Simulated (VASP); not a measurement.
# HfOs (P4/mmm) in VASP: a series of runs

The runs below take HfOs through single point, with PBEsol.

Everything below comes from runs of VASP 6.6.1. Logs are shortened: lines on timing, memory, paths and dates and some standing lists are left out, and cuts for length are marked.

## Step 1: The cell of the first run

The structure is tetragonal, space group P4/mmm (No. 123). The conventional cell has a = 3.239 Å, b = 3.239 Å, c = 3.174 Å, α = 90.00°, β = 90.00°, γ = 90.00°. Within 3.7 Å of Hf (site symmetry 4/mmm) lie 8 Os at 2.79 Å and 6 Hf at 3.17 to 3.24 Å. Os (site symmetry 4/mmm) has 8 Hf at 2.79 Å and 6 Os at 3.17 to 3.24 Å within 3.7 Å.

## Step 2: Single point, PBEsol (zz strain of -2 %)

Input file INCAR:

```
PREC = Accurate ; ENCUT = 520
EDIFF = 1E-6 ; ISMEAR = -1
SIGMA = 0.05 ; LREAL = F
LASPH = T ; NELM = 80
ALGO = Normal ; ISIF = 2
LWAVE = F ; LCHARG = F
GGA = PS ; NBANDS = 16
```

Input file KPOINTS:

```
regular mesh
0
Gamma
  10 10 10
```

Input file POSCAR:

```
HfOs
1.0
    3.2390000000      0.0000000000      0.0000000000
    0.0000000000      3.2390000000      0.0000000000
    0.0000000000      0.0000000000      3.1742200000
Hf Os
1 1
Direct
    0.0000000000      0.0000000000      0.0000000000
    0.5000000000      0.5000000000      0.5000000000
```

Potentials or basis: VASP PAW PBE potentials, release 64 (Hf_pv, Os).

Run with:

```bash
$ cat potpaw_PBE.64/Hf_pv/POTCAR potpaw_PBE.64/Os/POTCAR > POTCAR
$ mpirun -np 1 vasp_std > vasp.out
```

OUTCAR:

```text
PREC = Accurate
   ENCUT = 520
   EDIFF = 1E-6
   ISMEAR = -1
   LREAL = F
   LASPH = T
   NELM = 80
   ISIF = 2
   GGA = PS

 ion  position               nearest neighbor table
   1  0.000  0.000  0.000-   2 2.79   2 2.79   2 2.79   2 2.79   2 2.79   2 2.79   2 2.79   2 2.79

   2  0.500  0.500  0.500-   1 2.79   1 2.79   1 2.79   1 2.79   1 2.79   1 2.79   1 2.79   1 2.79

  LATTYP: Found a simple tetragonal cell.
 ALAT       =     3.2390000000
 C/A-ratio  =     0.9800000000

  Lattice vectors:

 A1 = (   3.2390000000,   0.0000000000,   0.0000000000)
 A2 = (   0.0000000000,   3.2390000000,   0.0000000000)
 A3 = (   0.0000000000,   0.0000000000,   3.1742200000)

Analysis of symmetry for initial positions (statically):
=====================================================================
 Subroutine PRICEL returns:
 Original cell was already a primitive cell.

 Routine SETGRP: Setting up the symmetry group for a
 simple tetragonal supercell.

 Subroutine GETGRP returns: Found 16 space group operations
 (whereof 16 operations were pure point group operations)
 out of a pool of 16 trial point group operations.

The static configuration has the point symmetry D_4h.

Analysis of symmetry for dynamics (positions and initial velocities):
=====================================================================
 Subroutine PRICEL returns:
 Original cell was already a primitive cell.

 Routine SETGRP: Setting up the symmetry group for a
 simple tetragonal supercell.

 Subroutine GETGRP returns: Found 16 space group operations
 (whereof 16 operations were pure point group operations)
 out of a pool of 16 trial point group operations.

The dynamic configuration has the point symmetry D_4h.

 Subroutine INISYM returns: Found 16 space group operations
 (whereof 16 operations are pure point group operations),
 and found     1 'primitive' translations

----------------------------------------------------------------------------------------

                                     Primitive cell

  volume of cell :      33.3011

  direct lattice vectors                    reciprocal lattice vectors
     3.239000000  0.000000000  0.000000000     0.308737265  0.000000000  0.000000000
     0.000000000  3.239000000  0.000000000     0.000000000  0.308737265  0.000000000
     0.000000000  0.000000000  3.174220000     0.000000000  0.000000000  0.315038025

  length of vectors
     3.239000000  3.239000000  3.174220000     0.308737265  0.308737265  0.315038025

  position of ions in fractional coordinates (direct lattice)
     0.000000000  0.000000000  0.000000000
     0.500000000  0.500000000  0.500000000

  ion indices of the primitive-cell ions
   primitive index   ion index
                 1           1
                 2           2

----------------------------------------------------------------------------------------

 KPOINTS: regular mesh

Automatic generation of k-mesh.
 Grid dimensions read from file:
 generate k-points for:   10   10   10

 Generating k-lattice:

  Cartesian coordinates                     Fractional coordinates (reciprocal lattice)
     0.030873726  0.000000000  0.000000000     0.100000000  0.000000000  0.000000000
     0.000000000  0.030873726  0.000000000     0.000000000  0.100000000  0.000000000
     0.000000000  0.000000000  0.031503803     0.000000000  0.000000000  0.100000000

  Length of vectors
     0.030873726  0.030873726  0.031503803

  Shift w.r.t. Gamma in fractional coordinates (k-lattice)
     0.000000000  0.000000000  0.000000000

 Subroutine IBZKPT returns following result:
 ===========================================

 Found    126 irreducible k-points:

 Following reciprocal coordinates:
            Coordinates               Weight
  0.000000  0.000000  0.000000      1.000000
  0.100000  0.000000  0.000000      4.000000
  0.200000  0.000000  0.000000      4.000000
  0.300000  0.000000  0.000000      4.000000
  0.400000  0.000000  0.000000      4.000000
  0.500000  0.000000  0.000000      2.000000
[... 16 lines left out ...]
  0.100000  0.000000  0.100000      8.000000
  0.200000  0.000000  0.100000      8.000000
 [... further k-points ...]
   k-points           NKPTS =    126   k-points in BZ     NKDIM =    126   number of bands    NBANDS=     16
   number of dos      NEDOS =    301   number of ions     NIONS =      2
   total plane-waves  NPLWV =  13824
   dimension x,y,z NGX =    24 NGY =   24 NGZ =   24
   dimension x,y,z NGXF=    48 NGYF=   48 NGZF=   48
   ions per type =               1   1
   NGX,Y,Z   is equivalent  to a cutoff of  12.32, 12.32, 12.57 a.u.
   NGXF,Y,Z  is equivalent  to a cutoff of  24.64, 24.64, 25.14 a.u.
 SYSTEM =  unknown system
   PREC   = accura    normal or accurate (medium, high low for compatibility)
   ISTART =      0    job   : 0-new  1-cont  2-samecut
   ICHARG =      2    charge: 1-file 2-atom 10-const
   ISPIN  =      1    spin polarized calculation?
   LNONCOLLINEAR =      F non collinear calculations
   LSORBIT =      F    spin-orbit coupling
   LASPH  =      T    aspherical Exc in radial PAW
   ENCUT  =  520.0 eV  38.22 Ry    6.18 a.u.   6.02  6.02  5.90*2*pi/ulx,y,z
   NELM   =     80;   NELMIN=  2; NELMDL= -5     # of ELM steps
   EDIFF  = 0.1E-05   stopping-criterion for ELM
   LREAL  =      F    real-space projection
   EDIFFG = 0.1E-04   stopping-criterion for IOM
   NSW    =      0    number of steps for IOM
   IBRION =     -1    ionic relax: 0-MD 1-quasi-New 2-CG
   NFREE  =      0    steps in history (QN), initial steepest desc. (CG)
   ISIF   =      2    stress and relaxation
   ISYM   =      2    0-nonsym 1-usesym 2-fastsym
   POTIM  = 0.5000    time-step for ionic-motion
   TEBEG  =    0.0;   TEEND  =   0.0 temperature during run
   PSTRESS=    0.0 pullay stress
   NELECT =      18.0000    total number of electrons
   NUPDOWN=      -1.0000    fix difference up-down
   EMIN   =  10.00;   EMAX   =-10.00  energy-range for DOS
   EFERMI =   0.00;   METHOD = LEGACY
   ISMEAR =    -1;   SIGMA  =   0.05  broadening in eV -4-tet -1-fermi 0-gaus
   EFERMI_NEDOS =   21; number of points for ismear=-14 and -15
   IALGO  =     38    algorithm
   IMIX   =      4    mixing-type and parameters
     AMIX     =   0.40;   BMIX     =  1.00
     AMIX_MAG =   1.60;   BMIX_MAG =  1.00
  volume/ion in A,a.u.               =      16.65       112.36
  Fermi-wavevector in a.u.,A,eV,Ry     =   1.333560  2.520064 24.196375  1.778383
  Thomas-Fermi vector in A             =   2.462409
   LORBIT       =      0    0 simple, 1 ext, 2 COOP (PROOUT), +10 PAW based schemes
   GGA     = PS    functional components
   LHFCALC =     F    Hartree Fock is set to
   AEXX    =    0.0000 exact exchange contribution
   IVDW    =     0    specifies the selected vdW correction
   LEPSILON=     F    determine dielectric tensor
   LRPA    =     F    only Hartree local field effects (RPA)
 non-spin polarized calculation
  energy-cutoff  :      520.00
  volume of cell :       33.30
 maximum number of plane-waves:       916
   NGX = 13   NGY = 13   NGZ = 11

 number of electron      18.0000000 magnetization

 Free energy of the ion-electron system (eV)
  ---------------------------------------------------
  ext. energy  EPLUGINS =         0.00000000
  ---------------------------------------------------
  free energy    TOTEN  =       -24.13648227 eV

  energy without entropy =      -24.13355616  energy(sigma->0) =      -24.13501922

 E-fermi :   7.2021     XC(G=0): -12.9785

 val. band max:        7.1634569025   @ k =   0.5000   0.4000   0.1000
 cond. band min:       7.2075637779   @ k =   0.5000   0.1000   0.1000
 fundamental gap:      0.0441068754
 Fermi energy:         7.2021215373

 k-point     1 :       0.0000    0.0000    0.0000
  band No.  band energies     occupation
      1     -23.0787      2.00000
      2     -23.0787      2.00000
      3     -23.0530      2.00000
      4      -1.9987      2.00000
      5       1.6376      2.00000
      6       1.6959      2.00000
[... 8 lines left out ...]
     15      15.1973      0.00000
     16      15.1973      0.00000

 k-point     2 :       0.1000    0.0000    0.0000
  band No.  band energies     occupation
      1     -23.1200      2.00000
      2     -23.0775      2.00000
      3     -23.0517      2.00000
      4      -1.7660      2.00000
      5       1.7776      2.00000
      6       1.8340      2.00000
[... 8 lines left out ...]
     15      14.4415      0.00000
     16      16.6033      0.00000

 k-point     3 :       0.2000    0.0000    0.0000
  band No.  band energies     occupation
      1     -23.2264      2.00000
      2     -23.0743      2.00000
      3     -23.0481      2.00000
      4      -1.0976      2.00000
      5       2.0990      2.00000
      6       2.2710      2.00000
[... 8 lines left out ...]
     15      13.0980      0.00000
     16      18.8044      0.00000

 k-point     4 :       0.3000    0.0000    0.0000
  band No.  band energies     occupation
      1     -23.3550      2.00000
      2     -23.0703      2.00000
      3     -23.0436      2.00000
      4      -0.0831      2.00000
      5       2.5826      2.00000
      6       2.7676      2.00000
[... 8 lines left out ...]
     15      12.5650      0.00000
     16      20.2620      0.00000
[... 324 lines left out ...]
 k-point    22 :       0.0000    0.0000    0.1000
  band No.  band energies     occupation
      1     -23.1020      2.00000
      2     -23.0766      2.00000
      3     -23.0766      2.00000
      4      -1.7562      2.00000
      5       1.7494      2.00000
      6       1.8831      2.00000
[... 8 lines left out ...]
     15      14.9198      0.00000
     16      16.6313      0.00000

 k-point    23 :       0.1000    0.0000    0.1000
  band No.  band energies     occupation
      1     -23.1195      2.00000
      2     -23.0975      2.00000
      3     -23.0751      2.00000
      4      -1.5323      2.00000
      5       1.8911      2.00000
      6       2.0143      2.00000
[... 8 lines left out ...]
     15      15.3905      0.00000
     16      16.4461      0.00000

 k-point    24 :       0.2000    0.0000    0.1000
  band No.  band energies     occupation
      1     -23.2226      2.00000
      2     -23.0934      2.00000
      3     -23.0712      2.00000
      4      -0.8922      2.00000
      5       2.2108      2.00000
      6       2.4331      2.00000
[... 8 lines left out ...]
     15      14.0862      0.00000
     16      18.1999      0.00000

 [... further k-points ...]

------------------------ aborting loop because EDIFF is reached ----------------------------------------

  FORCE on cell =-STRESS in cart. coord.  units (eV):
  Direction    XX          YY          ZZ          XY          YZ          ZX
  --------------------------------------------------------------------------------------
  -------------------------------------------------------------------------------------
  Total       -0.3803362     -0.3803362      0.9242428      0.0000000     -0.0000000     -0.0000000
  in kB      -18.2986601    -18.2986601     44.4669912      0.0000000     -0.0000000     -0.0000000
  external PRESSURE =       2.6232237 kB  Pullay stress =       0.0000000 kB

 VOLUME and BASIS-vectors are now :
 -----------------------------------------------------------------------------
  energy-cutoff  :      520.00
  volume of cell :       33.30
      direct lattice vectors                 reciprocal lattice vectors
     3.239000000  0.000000000  0.000000000     0.308737265  0.000000000  0.000000000
     0.000000000  3.239000000  0.000000000     0.000000000  0.308737265  0.000000000
     0.000000000  0.000000000  3.174220000     0.000000000  0.000000000  0.315038025

 POSITION                                       TOTAL-FORCE (eV/Angst)
 -----------------------------------------------------------------------------------
      0.00000      0.00000      0.00000         0.000000      0.000000      0.000000
      1.61950      1.61950      1.58711         0.000000      0.000000      0.000000
 -----------------------------------------------------------------------------------
    total drift:                                0.000000      0.000000     -0.000000

  FREE ENERGIE OF THE ION-ELECTRON SYSTEM (eV)
  ---------------------------------------------------
  free  energy   TOTEN  =       -24.1364822724 eV

  energy  without entropy=      -24.1335561625  energy(sigma->0) =      -24.13501922
```

It took 14 s on 1 thread of Intel Xeon 6975P-C (Granite Rapids), shared host; peak memory 0.19 GiB.

Results:

| Item | Value |
| --- | --- |
| Free energy | -24.1365 eV |
| Pressure | 0.3 GPa |
| Band gap on the k mesh | zero (bands 9 and 10 overlap by 1.67 eV) |

Stress tensor (GPa, compression positive):
```
-1.83  0.00  0.00
 0.00 -1.83  0.00
 0.00  0.00  4.45
```

Caveat: the cell differs from its parent crystal (zz strain of -2 %); the PAW data sets were made with another functional, which shifts forces and pressure a little; spin-orbit coupling is left out, which moves the levels of the heavy elements.

## Step 3: Single point, PBEsol (zz strain of -1 %)

Input file INCAR:

```
PREC = Accurate ; ENCUT = 520
EDIFF = 1E-6 ; ISMEAR = -1
SIGMA = 0.05 ; LREAL = False
LASPH = True ; NELM = 60
ALGO = Normal ; ISIF = 2
LWAVE = False ; LCHARG = False
GGA = PS ; NBANDS = 16
```

Input file KPOINTS:

```
Automatic mesh
0
Gamma
  10 10 10
```

POSCAR: that of step 2 with these lines changed.

```diff
@@ -4,3 +4,3 @@
     0.0000000000      3.2390000000      0.0000000000
-    0.0000000000      0.0000000000      3.1742200000
+    0.0000000000      0.0000000000      3.2066100000
 Hf Os
```

Potentials or basis: VASP PAW PBE potentials, release 64 (Hf_pv, Os).

Run with:

```bash
$ cat potpaw_PBE.64/Hf_pv/POTCAR potpaw_PBE.64/Os/POTCAR > POTCAR
$ mpirun -np 1 vasp_std > vasp.out
```

OUTCAR:

```text
PREC = Accurate
   ENCUT = 520
   EDIFF = 1E-6
   ISMEAR = -1
   LREAL = False
   LASPH = True
   NELM = 60
   ISIF = 2
   GGA = PS

 ion  position               nearest neighbor table
   1  0.000  0.000  0.000-   2 2.80   2 2.80   2 2.80   2 2.80   2 2.80   2 2.80   2 2.80   2 2.80

   2  0.500  0.500  0.500-   1 2.80   1 2.80   1 2.80   1 2.80   1 2.80   1 2.80   1 2.80   1 2.80

  LATTYP: Found a simple tetragonal cell.
 ALAT       =     3.2390000000
 C/A-ratio  =     0.9900000000
[... 644 lines left out ...]

------------------------ aborting loop because EDIFF is reached ----------------------------------------

  FORCE on cell =-STRESS in cart. coord.  units (eV):
  Direction    XX          YY          ZZ          XY          YZ          ZX
  --------------------------------------------------------------------------------------
  -------------------------------------------------------------------------------------
  Total       -0.6754727     -0.6754727     -0.0442594      0.0000000      0.0000000     -0.0000000
  in kB      -32.1699471    -32.1699471     -2.1078919      0.0000000      0.0000000     -0.0000000
  external PRESSURE =     -22.1492620 kB  Pullay stress =       0.0000000 kB

 VOLUME and BASIS-vectors are now :
 -----------------------------------------------------------------------------
  energy-cutoff  :      520.00
  volume of cell :       33.64
      direct lattice vectors                 reciprocal lattice vectors
     3.239000000  0.000000000  0.000000000     0.308737265  0.000000000  0.000000000
     0.000000000  3.239000000  0.000000000     0.000000000  0.308737265  0.000000000
     0.000000000  0.000000000  3.206610000     0.000000000  0.000000000  0.311855823

 POSITION                                       TOTAL-FORCE (eV/Angst)
 -----------------------------------------------------------------------------------
      0.00000      0.00000      0.00000         0.000000      0.000000      0.000000
      1.61950      1.61950      1.60330         0.000000      0.000000      0.000000
 -----------------------------------------------------------------------------------
    total drift:                                0.000000      0.000000     -0.000000

  FREE ENERGIE OF THE ION-ELECTRON SYSTEM (eV)
  ---------------------------------------------------
  free  energy   TOTEN  =       -24.1410787422 eV

  energy  without entropy=      -24.1377151176  energy(sigma->0) =      -24.13939693
```

OSZICAR:

```text
N       E                     dE             d eps       ncg     rms          rms(c)
DAV:   1     0.679885766214E+02    0.67989E+02   -0.92333E+03  4040   0.108E+03
DAV:   2    -0.220635342599E+02   -0.90052E+02   -0.81957E+02  4784   0.285E+02
DAV:   3    -0.251204195650E+02   -0.30569E+01   -0.30181E+01  5224   0.392E+01
DAV:   4    -0.251453906064E+02   -0.24971E-01   -0.24967E-01  4784   0.429E+00
DAV:   5    -0.251457376092E+02   -0.34700E-03   -0.34698E-03  5312   0.409E-01    0.707E+01
DAV:   6    -0.244115543683E+02    0.73418E+00   -0.10737E+00  5384   0.746E+00    0.375E+01
DAV:   7    -0.242539637960E+02    0.15759E+00   -0.95266E-01  5136   0.686E+00    0.130E+01
DAV:   8    -0.241456797898E+02    0.10828E+00   -0.34518E-01  5448   0.452E+00    0.164E+00
DAV:   9    -0.241411615675E+02    0.45182E-02   -0.28978E-02  5080   0.133E+00    0.769E-01
DAV:  10    -0.241410762762E+02    0.85291E-04   -0.53995E-04  5128   0.180E-01    0.667E-02
DAV:  11    -0.241410789299E+02   -0.26537E-05   -0.13373E-05  5248   0.321E-02    0.869E-02
DAV:  12    -0.241410787422E+02    0.18769E-06   -0.44367E-06  5488   0.160E-02
   1 F= -.24141079E+02 E0= -.24139397E+02  d E =-.336362E-02
```

Wall time 14 s (1 thread of Intel Xeon 6975P-C (Granite Rapids), shared host); peak memory 0.19 GiB.

Results:

```
Free energy            : -24.1411 eV
Pressure               : -2.2 GPa
Band gap on the k mesh : zero (bands 9 and 10 overlap by 1.49 eV)
```

Stress tensor (GPa, compression positive):
```
-3.22  0.00  0.00
 0.00 -3.22  0.00
 0.00  0.00 -0.21
```

Levels at points of the mesh, in eV from the Fermi level:
| k point | band 6 | band 7 | band 8 | band 9 | band 10 | band 11 | band 12 | band 13 |
| --- | --- | --- | --- | --- | --- | --- | --- | --- |
| (0.00, 0.00, 0.00) | -5.44 | -1.72 | -1.61 | -1.61 | 2.39 | 2.55 | 6.09 | 6.09 |
| (0.50, 0.00, 0.00) | -3.71 | -1.86 | -1.78 | -1.04 | -0.71 | 0.95 | 1.29 | 1.42 |
| (0.50, 0.50, 0.00) | -3.38 | -3.38 | 0.42 | 0.55 | 0.78 | 0.78 | 3.14 | 6.07 |
| (0.00, 0.00, 0.50) | -3.69 | -1.87 | -1.87 | -0.99 | -0.77 | 1.15 | 1.25 | 1.25 |
| (0.50, 0.00, 0.50) | -3.50 | -3.49 | 0.46 | 0.72 | 0.86 | 0.86 | 3.33 | 6.17 |
| (0.50, 0.50, 0.50) | -3.24 | -2.16 | -2.16 | -2.08 | 0.53 | 0.61 | 4.21 | 6.31 |

Caveat: the cell differs from its parent crystal (zz strain of -1 %); the PAW data sets were made with another functional, which shifts forces and pressure a little; spin-orbit coupling is left out, which moves the levels of the heavy elements.

[end of part 1 of 2]
